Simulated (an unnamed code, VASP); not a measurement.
# Cross-check of KCl (Fm-3m) between VASP and the unnamed code

One calculation is typed for both programs; each brings its own data sets. How far apart do they land? The cell is taken from a series of runs on this material, whose earlier steps may have relaxed, scaled, displaced or heated it; both programs get it as it stands.

Program: the unnamed code. Level of theory: plane waves, with VASP 6.6.1 beside it; PBE0. Results are calculated unless marked as measured.

## (1) The structure

It takes space group Fm-3m (No. 225, cubic). Conventional cell: a = 6.243 Å, b = 6.243 Å, c = 6.243 Å, α = 90.00°, β = 90.00°, γ = 90.00°. Nearest to K lie 6 Cl at 3.12 Å. Nearest to Cl lie 6 K at 3.12 Å. Farther neighbours and most contacts between anions are not listed.

As a file:

```cif
data_structure
_symmetry_space_group_name_H-M 'Fm-3m'
_symmetry_Int_Tables_number 225
_cell_length_a 6.2430
_cell_length_b 6.2430
_cell_length_c 6.2430
_cell_angle_alpha 90.000
_cell_angle_beta 90.000
_cell_angle_gamma 90.000
_cell_volume 243.32
loop_
_atom_site_label
_atom_site_type_symbol
_atom_site_symmetry_multiplicity
_atom_site_Wyckoff_symbol
_atom_site_fract_x
_atom_site_fract_y
_atom_site_fract_z
_atom_site_occupancy
K1 K 4 a 0.00000 0.00000 0.00000 1
Cl1 Cl 4 b 0.50000 0.00000 0.00000 1
```

## (2) the unnamed code: single point, PBE0

The unnamed code runs on its default PAW (the set named soft_2) files.

With cell and atoms fixed, the geometry can't cause a difference; cores, projectors, grids and the points listed under the comparison can.

File input.yaml:

```yaml
crystal:
  lattice:
    - [0.0, 3.12148172, 3.12148172]
    - [3.12148172, 0.0, 3.12148172]
    - [3.12148172, 3.12148172, 0.0]
  atoms:
    - { symbol: K, position: [0.0, 0.0, 0.0] }
    - { symbol: Cl, position: [0.5, 0.5, 0.5] }
basis:
  ecutwfc: 420.0
  ecutrho_ratio: 4
  xc_grid: 2
  fft_grid_basis: typed
  precision: f64
kpoints:
  mp_grid: { grid: [4, 4, 4] }
  band_path: { path: [VBM, CBM], npoints: 1 }
hamiltonian:
  xc: pbe0
  pseudopotentials: { kind: paw }
scf:
  max_iter: 100
  occupations: { method: fermi_dirac, width: 0.01 }
output:
  forces: true
checkpoint:
  write: "../host.hyb.run"
  compress: false
  write_wavefunctions: true
  write_every: 100000
```

Started as:

```bash
$ dft run input.yaml --threads 10 --pin off --max-ram 65945MiB --backend cuda --events-out ev --progress --plain --runs-dir out
```

Numbers of over 12 decimals in the logs are rounded to 6 here.

The log of the run:

```text
Engine: dft, x86_64-unknown-linux-gnu
Pseudopotentials: kind: paw
Pseudopotential: K, paw, valence charge 9, recommended cutoff 420 eV (normal), K.paw
Pseudopotential: Cl, paw, valence charge 7, recommended cutoff 420 eV (normal), Cl.paw
Functional definition: PBE0
  parameter a = 0.25
  parameter kappa = 0.804
  parameter beta = 0.066725
  exchange = (1 - a)*pbe_x(kappa = kappa, mu = beta*pi^2/3) + a*exact_x
  correlation = pbe_c(beta = beta)
device memory: the entry about to start is reckoned to put 2.0 GiB on a device that reports 78.6 GiB free
GPU FFT provider: cuFFT
GPU libraries: cuBLAS 13.8.2, cuFFT 12.4.0, cuSOLVER 12.3.4
Crystal: 2 atoms, lattice volume = 60.829 Å³
Basis set: ecut = 420 eV, 1243 PW (Γ), exchange–correlation on 60×60×60 points (8 copies of the dense FFT grid, shifted against one another)
Bands: 12, of which v1, the nominal top of the filled ones, is band 8 counted from 1 (7 counted from 0)
Symmetry: 48 space group operations
Space group: Fm-3m (ITA 225), of the structure as read, at distance tolerance 3.9e-5 Å
k-points: 8 of 64
Non-local potential: K, projectors of the file, l = 0: 3, l = 1: 2, l = 2: 2
Non-local potential: Cl, projectors of the file, l = 0: 2, l = 1: 2, l = 2: 2
PAW form: soft (Blöchl's): semilocal exchange-correlation on the pseudo side does not see the compensation charge
PAW frozen core: K, regenerated for the run's functional, and the local potential with it (the file was generated under x = pbe(κ = 0.804, μ = 0.219515), c = pbe(β = 0.066725))
PAW frozen core: Cl, regenerated for the run's functional, and the local potential with it (the file was generated under x = pbe(κ = 0.804, μ = 0.219515), c = pbe(β = 0.066725))
PAW one-centre angular grid: K, 110 points (default); XC on 64 Gauss nodes
PAW one-centre angular grid: Cl, 110 points (default); XC on 64 Gauss nodes
Initial density: superposition of atomic densities (neutral atoms: chi_scale 0, normalization atom), corrected by the library's trained network
Initial wavefunctions: pseudopotential atomic-orbital guess
GPU buffer pool allocated for 27000 grid points (all kernels)
GPU transforms: local potential and band sums: pruned to the plane-wave sphere, on 30×30×30
Functional: x = pbe(κ = 0.804, μ = 0.219515), c = pbe(β = 0.066725), warm-up for x = 0.75 pbe(κ = 0.804, μ = 0.219515) + 0.25 exact, c = pbe(β = 0.066725)
SCF iter   1: F=—  HF=-2621.209419 eV  |F-HF|=—  |Δ(HF+E_count)|=         —  Δρ=6.46e-4  dr2=3.18e-4  ethr=1.77e-3  ⟨swp⟩=2.4  Hψ=707  notcnv=0
preconditioner: auto → none  [insulator: Δε(μ)=5.259 eV  Ē_g=15.372 eV  σ=0.010 eV  W_gap=1.00  n_scr=14 (ndim 8)  ℏωp=17.8 eV  f_vac=0.077  D(μ)=0.00/eV (n_scr^D=0)]
iter 2 solved again at ethr=5.61e-8 eV; its pass at ethr=1.99e-6 eV (dr2=8.97e-6 eV) is discarded
SCF iter   2: F=-2621.209332 eV  HF=-2621.209336 eV  |F-HF|=4.39e-6  |Δ(HF+E_count)|=   8.21e-5  Δρ=1.30e-4  dr2=8.91e-6  ethr=5.61e-8  ⟨swp⟩=3.6  Hψ=545  notcnv=0  defer=5
SCF 1 stopped early in 2 iterations: F = -2621.209332 eV  dr2 = 8.91e-6
  greatest PAW one-centre occupation: 0.987 electrons in one spin orbital (limit 2), on the K atom at site 0 (counted from 0), in its partial waves of l = 0
device memory: the entry about to start is reckoned to put 2.7 GiB on a device that reports 78.5 GiB free
GPU FFT provider: cuFFT
GPU libraries: cuBLAS 13.8.2, cuFFT 12.4.0, cuSOLVER 12.3.4
Initial density: handed on by an earlier stage of this run
Initial wavefunctions: those handed on with the density
GPU buffer pool allocated for 27000 grid points (all kernels)
GPU transforms: local potential and band sums: pruned to the plane-wave sphere, on 30×30×30
Functional: x = 0.75 pbe(κ = 0.804, μ = 0.219515) + 0.25 exact, c = pbe(β = 0.066725)
Exchange kernel: α = 0.2500, full range, Wigner–Seitz truncation, v(0) = 8579.0732 eV·Å³, q-mesh 4×4×4, nearest image of the exchange supercell L = 17.66 Å, pair-density grid 18×18×18, without the augmentation charges, whose exchange is taken in its separable form by FFT convolution over the k-point mesh (sized by the pseudopotential files, 25×25×25 at the most), smooth part of the exact exchange by density-matrix convolution in up to 1.13 GiB of GPU memory as planned if the GPU has room (build and FFT work areas not counted)
Frozen-core exchange: fock
SCF iter   1: F=—  HF=-2623.327948 eV  |F-HF|=—  |Δ(HF+E_count)|=         —  Δρ=2.62e-3  dr2=2.87e-3  ethr=5.57e-7  ⟨swp⟩=10.4  Hψ=565  notcnv=0
preconditioner: auto → none  [insulator: Δε(μ)=7.327 eV  Ē_g=18.121 eV  σ=0.010 eV  W_gap=1.00  n_scr=14 (ndim 8)  ℏωp=17.8 eV  f_vac=0.077  D(μ)=0.00/eV (n_scr^D=0)]
SCF iter   2: F=—  HF=-2623.327094 eV  |F-HF|=—  |Δ(HF+E_count)|=   8.54e-4  Δρ=1.20e-3  dr2=6.63e-4  ethr=5.57e-7  ⟨swp⟩=5.0  Hψ=350  notcnv=0
SCF iter   3: F=—  HF=-2623.329145 eV  |F-HF|=—  |Δ(HF+E_count)|=   2.05e-3  Δρ=3.71e-4  dr2=1.32e-4  ethr=5.57e-7  ⟨swp⟩=5.2  Hψ=365  notcnv=0
SCF iter   4: F=—  HF=-2623.329108 eV  |F-HF|=—  |Δ(HF+E_count)|=   3.73e-5  Δρ=5.69e-5  dr2=4.57e-6  ethr=5.57e-7  ⟨swp⟩=3.0  Hψ=185  notcnv=0
SCF iter   5: F=-2623.329143 eV  HF=-2623.329143 eV  |F-HF|=6.76e-7  |Δ(HF+E_count)|=   3.53e-5  Δρ=3.58e-5  dr2=1.57e-6  ethr=5.42e-9  ⟨swp⟩=4.9  Hψ=316  notcnv=0
SCF 2 stopped early in 5 iterations: F = -2623.329143 eV  dr2 = 1.57e-6
  greatest PAW one-centre occupation: 0.989 electrons in one spin orbital (limit 2), on the K atom at site 0 (counted from 0), in its partial waves of l = 0
hybrid outer 1: dexx = +2.605e-3 eV, tail = 8.16e-6 eV
GPU FFT provider: cuFFT
GPU libraries: cuBLAS 13.8.2, cuFFT 12.4.0, cuSOLVER 12.3.4
GPU buffer pool allocated for 27000 grid points (all kernels)
GPU transforms: local potential and band sums: pruned to the plane-wave sphere, on 30×30×30
Exchange kernel: α = 0.2500, full range, Wigner–Seitz truncation, v(0) = 8579.0732 eV·Å³, q-mesh 4×4×4, nearest image of the exchange supercell L = 17.66 Å, pair-density grid 18×18×18, without the augmentation charges, whose exchange is taken in its separable form by FFT convolution over the k-point mesh (sized by the pseudopotential files, 25×25×25 at the most), smooth part of the exact exchange by density-matrix convolution in up to 1.13 GiB of GPU memory as planned if the GPU has room (build and FFT work areas not counted)
Frozen-core exchange: fock
SCF iter   1: F=—  HF=-2623.329178 eV  |F-HF|=—  |Δ(HF+E_count)|=         —  Δρ=3.65e-5  dr2=4.33e-7  ethr=2.55e-7  ⟨swp⟩=4.6  Hψ=248  notcnv=0
preconditioner: auto → none  [insulator: Δε(μ)=7.328 eV  Ē_g=18.129 eV  σ=0.010 eV  W_gap=1.00  n_scr=14 (ndim 8)  ℏωp=17.8 eV  f_vac=0.082  D(μ)=0.00/eV (n_scr^D=0)]
SCF iter   2: F=-2623.329178 eV  HF=-2623.329178 eV  |F-HF|=8.40e-9  |Δ(HF+E_count)|=   6.92e-8  Δρ=1.44e-5  dr2=3.82e-8  ethr=1.89e-9  ⟨swp⟩=3.0  Hψ=185  notcnv=0
SCF 3 converged in 2 iterations: F = -2623.329178 eV  dr2 = 3.82e-8
  Residual-converged pass: ⟨swp⟩=3.0  Hψ=204  notcnv=0  max |occ|·‖R‖ = 6.2e-6 eV (tolerance 6.7e-6 eV)  dr2=3.87e-8  dr2_onsite=3.14e-9  max |Δocc| = 0.0e0
hybrid outer 2: dexx = +1.009e-7 eV, tail = 8.64e-8 eV, Δε = 2.32e-3 eV (about 3.01e-4 eV left of the loop's levels)
device memory: the entry about to start is reckoned to put 0.4 GiB on a device that reports 78.5 GiB free
NSCF: frozen V_eff on 16 k-points, pencils in batches of 32, up to order 56
device memory: the entry about to start is reckoned to put 0.4 GiB on a device that reports 78.5 GiB free
NSCF: frozen V_eff on 14 k-points, pencils in batches of 32, up to order 56
device memory: the entry about to start is reckoned to put 0.3 GiB on a device that reports 78.5 GiB free
NSCF: frozen V_eff on 3 k-points
device memory: the entry about to start is reckoned to put 0.3 GiB on a device that reports 78.5 GiB free
NSCF: frozen V_eff on 2 k-points
device memory: the entry about to start is reckoned to put 0.3 GiB on a device that reports 78.5 GiB free
NSCF: frozen V_eff on 2 k-points
device memory: the entry about to start is reckoned to put 0.3 GiB on a device that reports 78.5 GiB free
NSCF: frozen V_eff on 2 k-points
device memory: the entry about to start is reckoned to put 0.3 GiB on a device that reports 78.5 GiB free
NSCF: frozen V_eff on 2 k-points
hybrid SCF converged: 2 outer / 7 inner (+2 warm-up), last move |dexx| = 1.01e-7 eV, tail = 8.64e-8 eV
Stability not checked: this state was not tested for a lower state beside it, because the functional holds exact exchange (a hybrid, or Hartree-Fock), whose exchange loop this test does not read (fock_operator; see scf.lower_state_search)
Free energy (F): -2623.329178 eV
Frozen-core exchange: fock
Harris-Foulkes:  -2623.329178 eV  (|F-HF|=8.40e-9)
Internal energy: -2623.329178 eV  (E = F + TS)
E sigma→0 (E₀):  -2623.329178 eV
Fermi energy:    3.297624 eV
--- Per-component energies (eV) ---
  E_band       = -161.744335
  E_kinetic    = 416.593386
  E_local      = -824.633573  (includes V_loc(G=0)·N_el)
  E_nonlocal   = 40.932798
  E_hartree    = 276.417908
  E_xc         = -187.381134
  E_vxc        = -222.071663  (∫ρ·V_xc dr)
  E_exx        = -46.152392  (= α·E_x^exact, valence–valence)
  E_paw        = -1453.130646  (= ΣΔE_a)
  E_vpaw       = -33.096789  (= ΣTr[D̂ρ^β])
  E_aug_tail   = 0.000086  (compensation charges beyond the density's cutoff)
  E_ewald      = -845.737226
  E_core_change = -0.238380  (= ΣΔE_core)
  E_smearing   = -0.000000  (= −TS)
  E_closure    = -0.000006  (closes the sum)
  Σ components = -2623.329178   (vs F -2623.329178, Δ=0.00e0)
--- Forces (eV/Å), atoms counted from 1 ---
  atom   1  K      0.00000000     0.00000000     0.00000000
  atom   2  Cl     0.00000000     0.00000000     0.00000000
  max |Σ_I F_I| component: 5.51e-30 eV/Å
--- Band table (eV; the first three rows and the last of 8) ---
  k-point 0: bands = ["-29.5751", "-13.6912", "-11.6733", "-11.6733", "-11.6733", "-0.3719", "-0.3719", "-0.3719", "6.9562", "10.3279"]
  k-point 1: bands = ["-29.5687", "-13.7773", "-11.6771", "-11.6771", "-11.5504", "-1.0110", "-0.5609", "-0.5609", "8.2692", "10.0493"]
  k-point 2: bands = ["-29.5624", "-13.8550", "-11.6808", "-11.6808", "-11.4343", "-1.5379", "-0.7385", "-0.7385", "9.3503", "10.6080"]
  k-point 7: bands = ["-29.5586", "-13.6644", "-11.7876", "-11.7876", "-11.5859", "-0.9162", "-0.8968", "-0.8968", "9.8910", "9.8910"]
  guard bands above this table: 2 of the run's 12 bands. The solve was not asked for them (output.publish_guard_bands: true or output.eigenvalues: true publishes all)
```

Run time: 5 s. Hardware: 1 × NVIDIA H100 80GB HBM3 with 10 threads of AMD EPYC 7R13 (Zen 3), shared host; peak memory 1.1 GiB.

In the SCF lines HF is the Harris–Foulkes energy and dr2 the Hartree energy of the density residual, in eV; the loop may stop once dr2 is under the threshold and the program's other checks hold. Hψ counts applications of the Hamiltonian.

[end of part 1 of 2]

[Lines on the potential files, build, host, timing and source positions are cut from VASP's logs without a mark.]

[Logs are printed without paths, hosts, clocks, repeated set-up lines and the standing remarks that a program may print on its own settings, such as how far it seeks lower states.]

[Hosts, paths, dates, database ids (printed as entryN), source tags and the programs' standing remarks are cut or masked in the printed files.]

[VASP runs that did not converge can be left out without a line of their own.]
